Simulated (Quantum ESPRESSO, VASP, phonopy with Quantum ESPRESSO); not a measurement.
# Longitudinal zone-boundary frequencies of cubic boron arsenide at X from its elastic constants

## Problem

Cubic boron arsenide (zinc-blende structure, space group $F\bar43m$) is studied as a heat conductor for cooling electronics. Its heavy arsenic and light boron leave a wide gap between acoustic and optical vibrations, and this gap restricts the ways in which phonons scatter. It is therefore useful to know how much of the spectrum at the zone boundary can be had from elastic constants, without a phonon calculation.

Along [100] the crystal is a stack of alternating As and B planes. Assume that only neighbouring planes are coupled.

| quantity | symbol | value | unit | origin |
| --- | --- | --- | --- | --- |
| elastic constant C₁₁, ions relaxed, 0 K | $C_{11}$ | 266.0 | GPa | computed [1] |
| elastic constant C₁₂, ions relaxed, 0 K | $C_{12}$ | 64.83 | GPa | computed [1] |
| elastic constant C₄₄, ions relaxed, 0 K | $C_{44}$ | 144.2 | GPa | computed [1] |
| cubic lattice constant | $a$ | 4.8170 | Å | computed [1] |
| mass of As | $M_1$ | 74.922 | u | tabulated atomic mass (natural abundance) |
| mass of B | $M_2$ | 10.810 | u | tabulated atomic mass (natural abundance) |

[1] Computed: VASP 6.6.1, plane waves and PAW, Kohn-Sham DFT, PBE.

Constants: $u$ = 1.6605×10⁻²⁷ kg; $c$ = 2.9979×10⁸ m/s.

1. Which modes at X are fixed by the elastic constants, the lattice constant and the masses?
2. Find the spring between neighbouring planes, and the sound velocity that belongs to it.
3. Find the frequencies at X.
4. Compare them with a full phonon calculation. Can the misses be blamed on the elastic constant, or does the neighbour-only assumption fail?

## Which modes the elastic constants fix

In a longitudinal wave along [100] whole planes move rigidly along the axis. Each atom has two bonds to the plane above and two to the plane below, equally inclined to the axis, so the longitudinal springs above and below are equal. One constant $K$ suffices, and $C_{11}$ supplies it.

For transverse motion the two upward bonds lie in one {011} plane and the two downward bonds in the {011} plane perpendicular to it. A wave polarised along [011] therefore meets a stiff and a soft spring in alternation. The single constant $C_{44}$ cannot fix both. Only the two longitudinal frequencies follow; $C_{12}$ and $C_{44}$ are not needed for them.

## The spring and the sound velocity

The plane spacing and the volume of the primitive cell are

$$d=\frac a4=\frac{4.8170}{4}=1.204\ \text{Å},\qquad v=\frac{a^3}{4}=\frac{4.8170^3}{4}=27.94\ \text{Å}^3 .$$

A strain $\varepsilon$ stretches each spring by $\varepsilon d$. With two springs in a cell, the energy $K\varepsilon^2d^2$ equals $\tfrac12C_L\varepsilon^2v$, where $C_L=C_{11}=266.0$ GPa. Hence

$$K=\frac{C_Lv}{2d^2}=\frac{266.0\times10^{9}\times27.94\times10^{-30}}{2\,(1.204\times10^{-10})^2}=256.3\ \text{N/m}.$$

The equations of motion of the two-mass chain give

$$\omega^2=K\left(\frac1{M_1}+\frac1{M_2}\right)\pm K\sqrt{\left(\frac1{M_1}+\frac1{M_2}\right)^2-\frac{4\sin^2 qd}{M_1M_2}} .$$

For small $q$ the lower branch becomes $\omega^2=2Kd^2q^2/(M_1+M_2)$. This is the ordinary sound wave, with $v_L=\sqrt{C_L/\rho}$ and $\rho=(M_1+M_2)/v$:

$$v_L=\sqrt{\frac{266.0\times10^{9}\times27.94\times10^{-30}}{(74.922+10.810)\times1.6605\times10^{-27}}}=7225\ \text{m/s}.$$

## The two frequencies at X

At $q=\pi/2d$ the two neighbours of any plane move in opposite senses, and their forces on it cancel. One sublattice can rest while the other vibrates, with $\omega=\sqrt{2K/M}$. The wavenumber is $\tilde\nu=\omega/2\pi c$, with $c=2.9979\times10^{10}$ cm/s.

With arsenic moving, the acoustic mode has

$$\tilde\nu_{LA}=\frac{1}{2\pi\times2.9979\times10^{10}}\sqrt{\frac{2\times256.3}{74.922\times1.6605\times10^{-27}}}=340.8\ \text{cm}^{-1}.$$

With boron moving, the optical mode has

$$\tilde\nu_{LO}=\frac{1}{2\pi\times2.9979\times10^{10}}\sqrt{\frac{2\times256.3}{10.810\times1.6605\times10^{-27}}}=897.1\ \text{cm}^{-1}.$$

Since $v/2d^2=2a$, the spring is simply $K=2C_{11}a$, and both frequencies vary as $\sqrt{C_{11}a}$. An error of 2 % in $C_{11}$ moves them by 1 %.

## Comparison with the computed phonons

The reference is a density-functional calculation with the same functional, PBE, made directly at X by finite displacements. It is not a measurement. Starting structures of one or more of the runs came from the Crystallography Open Database.

All computed frequencies at X (computed: Quantum ESPRESSO runs, post-processed by phonopy 4.10.0, DFT PBE, scalar-relativistic, plane waves, JTH PAW pseudopotentials):

| mode | frequency (cm⁻¹) |
| --- | --- |
| 1 | 190.1 |
| 2 | 190.1 |
| 3 | 311.9 |
| 4 | 610.2 |
| 5 | 610.2 |
| 6 | 712.4 |

The doublets are transverse; the two single modes are the longitudinal ones.

| quantity | this estimate | held against | unit | estimate less reference |
| --- | --- | --- | --- | --- |
| lower longitudinal mode at X, against the phonon calculation at that wavevector | 340.8 | 311.9 (a) | cm⁻¹ | +29 (+9.3 %) |
| upper longitudinal mode at X, against the phonon calculation at that wavevector | 897.1 | 712.4 (a) | cm⁻¹ | +185 (+26 %) |

(a) Full calculation: Quantum ESPRESSO runs, post-processed by phonopy 4.10.0, DFT PBE, scalar-relativistic, plane waves, JTH PAW pseudopotentials.

Both estimates are too high, the optical one much more so. The elastic constants and the phonons come from different programs, at slightly different volumes.

The runs behind the computed values (settings):

| task | program | k mesh | q mesh or supercell | occupations | volume an atom (Å³) |
| --- | --- | --- | --- | --- | --- |
| elastic | VASP | 8×8×8 | none | gaussian 0.05 eV | 13.971 |
| phonons by finite displacements | phonopy with Quantum ESPRESSO | 4×4×4 | 2×2×2 | – 0.002 Ry | 13.893 |

The phonon cell is the smaller by about half a per cent. Compression normally stiffens these modes, so a common volume would slightly widen the misses. Nor can an error in $C_{11}$ alone explain them: it would have to be too large by about a fifth for the lower mode and by about six tenths for the upper. The phonon calculation's own longitudinal sound velocity along [100] is about 4 % below the one found here, but this is no test of $C_{11}$. It is the slope of a branch interpolated from a 2×2×2 supercell, and the transverse slope obtained in the same way falls far further below $\sqrt{C_{44}/\rho}$. How much of either miss comes from a difference in stiffness between the two calculations therefore remains unknown.

The ratio of the two frequencies shows that the neighbour-only assumption fails whatever the exact stiffness, because $K$ cancels from it. The chain requires $\sqrt{M_1/M_2}$, or $897.1/340.8=2.632$; the phonon calculation gives $712.4/311.9\approx2.3$. No single spring can repair this.

## What the missing springs do

Add springs $K_{\rm As}$ and $K_{\rm B}$ between successive planes of the same kind, a distance $2d$ apart, and $K_3$ between unlike planes $3d$ apart. With $K_1$ the true neighbour spring, the strain energy shows that the value called $K$ above is really

$$K=K_1+9K_3+2K_{\rm As}+2K_{\rm B}.$$

At X, successive like planes move in opposition, and the modes feel

$$\tfrac12M_1\omega_{LA}^2=K_1+K_3+2K_{\rm As},\qquad \tfrac12M_2\omega_{LO}^2=K_1+K_3+2K_{\rm B}.$$

The chain thus overstates the acoustic spring by $8K_3+2K_{\rm B}$ and the optical one by $8K_3+2K_{\rm As}$. With $C_{11}$ as given, both sums are positive. That $K_{\rm As}$ exceeds $K_{\rm B}$, by roughly a tenth of $K$, follows from the two computed frequencies and the masses without relying on the exact value of $C_{11}$.

Covalent bonds offer a natural source. Bending the angle at a boron atom between one upward and one downward bond couples the arsenic planes on either side of it. In the full calculation the force constant between neighbouring arsenic atoms, taken along the line joining them, is more than twice that between neighbouring boron atoms. In the 2×2×2 supercell each of these two constants also contains the force from a periodic image on the opposite side, so only their comparison is used here, not their size. It agrees with a stiffer angle at boron, but does not by itself prove that origin.

## Use in an experiment or a design

For an inelastic x-ray measurement at X, the acoustic estimate is good enough to place the scan, provided the scan reaches some 15 % below it. The optical estimate needs a window reaching about 30 % below. These margins leave more than 5 % beyond the computed modes for the error of the functional itself.

The estimates cannot decide which scattering processes limit the heat flow. Two acoustic phonons of the chain's frequency carry together about 680 cm⁻¹, far short of its optical mode. In the phonon calculation two such phonons carry about 620 cm⁻¹, which is still below the longitudinal optical mode but above the transverse one at 610.2 cm⁻¹. A judgement on whether two acoustic phonons can merge into an optical one turns on differences of this size, and it needs the full phonon spectrum.

Wall times in the study that this comes from, which may hold more runs than are used here (PBE, BAs), on shared hosts:

| program | run | atoms | k-mesh | cutoff | supercell | hardware | runs | wall time |
| --- | --- | --- | --- | --- | --- | --- | --- | --- |
| VASP | cell relaxation | 2 | 8×8×8 | 420 eV | – | 2 MPI ranks of Intel Xeon Platinum 8375C at 2.90GHz (Ice Lake) | 2 | not given |
| VASP | finite displacements and strains | 2 | 8×8×8 | 500 eV | – | 2 MPI ranks of Intel Xeon Platinum 8375C at 2.90GHz (Ice Lake) | 1 | not given |
| Quantum ESPRESSO | relax cell and atoms | 2 | 8×8×8 | – | – | 8 threads of Arm Neoverse V2 | 1 | 11 s |
| Quantum ESPRESSO | forces on displaced supercells | 2 in the unit cell | 4×4×4 | – | 2×2×2 | 8 threads of Arm Neoverse V2 | 1 | 3 min |

[This study's Quantum ESPRESSO runs used version 7.5.]
